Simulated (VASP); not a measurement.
# SiC: relaxation of the cell

SiC, Cmc2_1 (no. 36), 12 atoms in the cell. LDA; PAW potentials Si, C (LDA set).

## Input

INCAR.step1:
```
  PREC = Accurate
  ENCUT = 720
  EDIFF = 1E-8
  ISMEAR = 0
  SIGMA = 0.02
  LREAL = False
  LASPH = True
  ALGO = Normal
  NELM = 120
  LWAVE = False
  LCHARG = False
  GGA = CA
  IBRION = 2
  ISIF = 3
  NSW = 60
  EDIFFG = -0.005
  KPAR = 4
```

INCAR.step2, as INCAR.step1 but for:
```
- IBRION = 2
- EDIFFG = -0.005
+ IBRION = 1
+ EDIFFG = -0.001
```

KPOINTS:
```
k-points
0
Gamma
  12 12 2
```

POSCAR.step1:
```
SiC
1.0
    1.5389000000     -2.6675000000      0.0000000000
    1.5389000000      2.6675000000      0.0000000000
    0.0000000000      0.0000000000     15.1219000000
Si C
6 6
Direct
    0.1643000000      0.8357000000      0.8087600000
    0.8357000000      0.1643000000      0.3087600000
    0.4993000000      0.5007000000      0.9759000000
    0.5007000000      0.4993000000      0.4759000000
    0.8327000000      0.1673000000      0.6420000000
    0.1673000000      0.8327000000      0.1420000000
    0.1710000000      0.8290000000      0.6832000000
    0.8290000000      0.1710000000      0.1832000000
    0.8400000000      0.1600000000      0.5183000000
    0.1600000000      0.8400000000      0.0183000000
    0.5040000000      0.4960000000      0.8497000000
    0.4960000000      0.5040000000      0.3497000000
```

Commands (each step's output is kept before the next begins):
```
cat potpaw_LDA.64/Si/POTCAR potpaw_LDA.64/C/POTCAR > POTCAR
cp INCAR.step1 INCAR
cp POSCAR.step1 POSCAR
mpirun -np 4 vasp_std > vasp.out
cp CONTCAR POSCAR
cp INCAR.step2 INCAR
mpirun -np 4 vasp_std > vasp.out
```

## Result

- Volume (A^3): 121.779
- Pressure left (GPa): 0.00
- Ionic steps: 36
- SCF steps in all: 229

Ionic steps (each pass sets up its plane waves anew for its first cell):

| Pass | Step | Energy (eV) | Largest force (eV/A) | Volume (A^3/atom) | Pressure (GPa) | SCF steps |
|---|---|---|---|---|---|---|
| 1 | 1 | -99.81189 | 0.7133 | 10.3459 | -4.11 | 16 |
| 1 | 2 | -99.81454 | 0.7847 | 9.9532 | 4.83 | 11 |
| 1 | 3 | -99.90446 | 0.1500 | 10.1424 | 0.14 | 11 |
| 1 | 4 | -99.90446 | 0.1540 | 10.1383 | 0.24 | 6 |
| 1 | 5 | -99.90892 | 0.0661 | 10.1441 | 0.10 | 9 |
| 1 | 6 | -99.90892 | 0.0656 | 10.1440 | 0.10 | 4 |
| 1 | 7 | -99.90922 | 0.0473 | 10.1530 | -0.10 | 8 |
| 1 | 8 | -99.90927 | 0.0345 | 10.1505 | -0.05 | 6 |
| 1 | 9 | -99.90954 | 0.0366 | 10.1498 | -0.03 | 6 |
| 1 | 10 | -99.90982 | 0.0483 | 10.1475 | 0.02 | 8 |
| 2 | 27 | -99.90787 | 0.0040 | 10.1473 | 0.02 | 5 |
| 2 | 28 | -99.90788 | 0.0035 | 10.1482 | -0.00 | 4 |
| 2 | 29 | -99.90788 | 0.0030 | 10.1481 | 0.00 | 5 |
| 2 | 30 | -99.90788 | 0.0027 | 10.1483 | -0.00 | 5 |
| 2 | 31 | -99.90789 | 0.0016 | 10.1483 | -0.00 | 5 |
| 2 | 32 | -99.90789 | 0.0016 | 10.1480 | 0.00 | 4 |
| 2 | 33 | -99.90789 | 0.0013 | 10.1482 | -0.00 | 4 |
| 2 | 34 | -99.90789 | 0.0012 | 10.1482 | -0.00 | 3 |
| 2 | 35 | -99.90789 | 0.0012 | 10.1481 | 0.00 | 3 |
| 2 | 36 | -99.90789 | 0.0010 | 10.1482 | -0.00 | 4 |

The volume after each pass is 10.1489, 10.1482 A^3/atom.

VASP 6.6.1 took 1542 s on 4 cores (Intel Xeon 6975P-C (Granite Rapids)), a shared host.
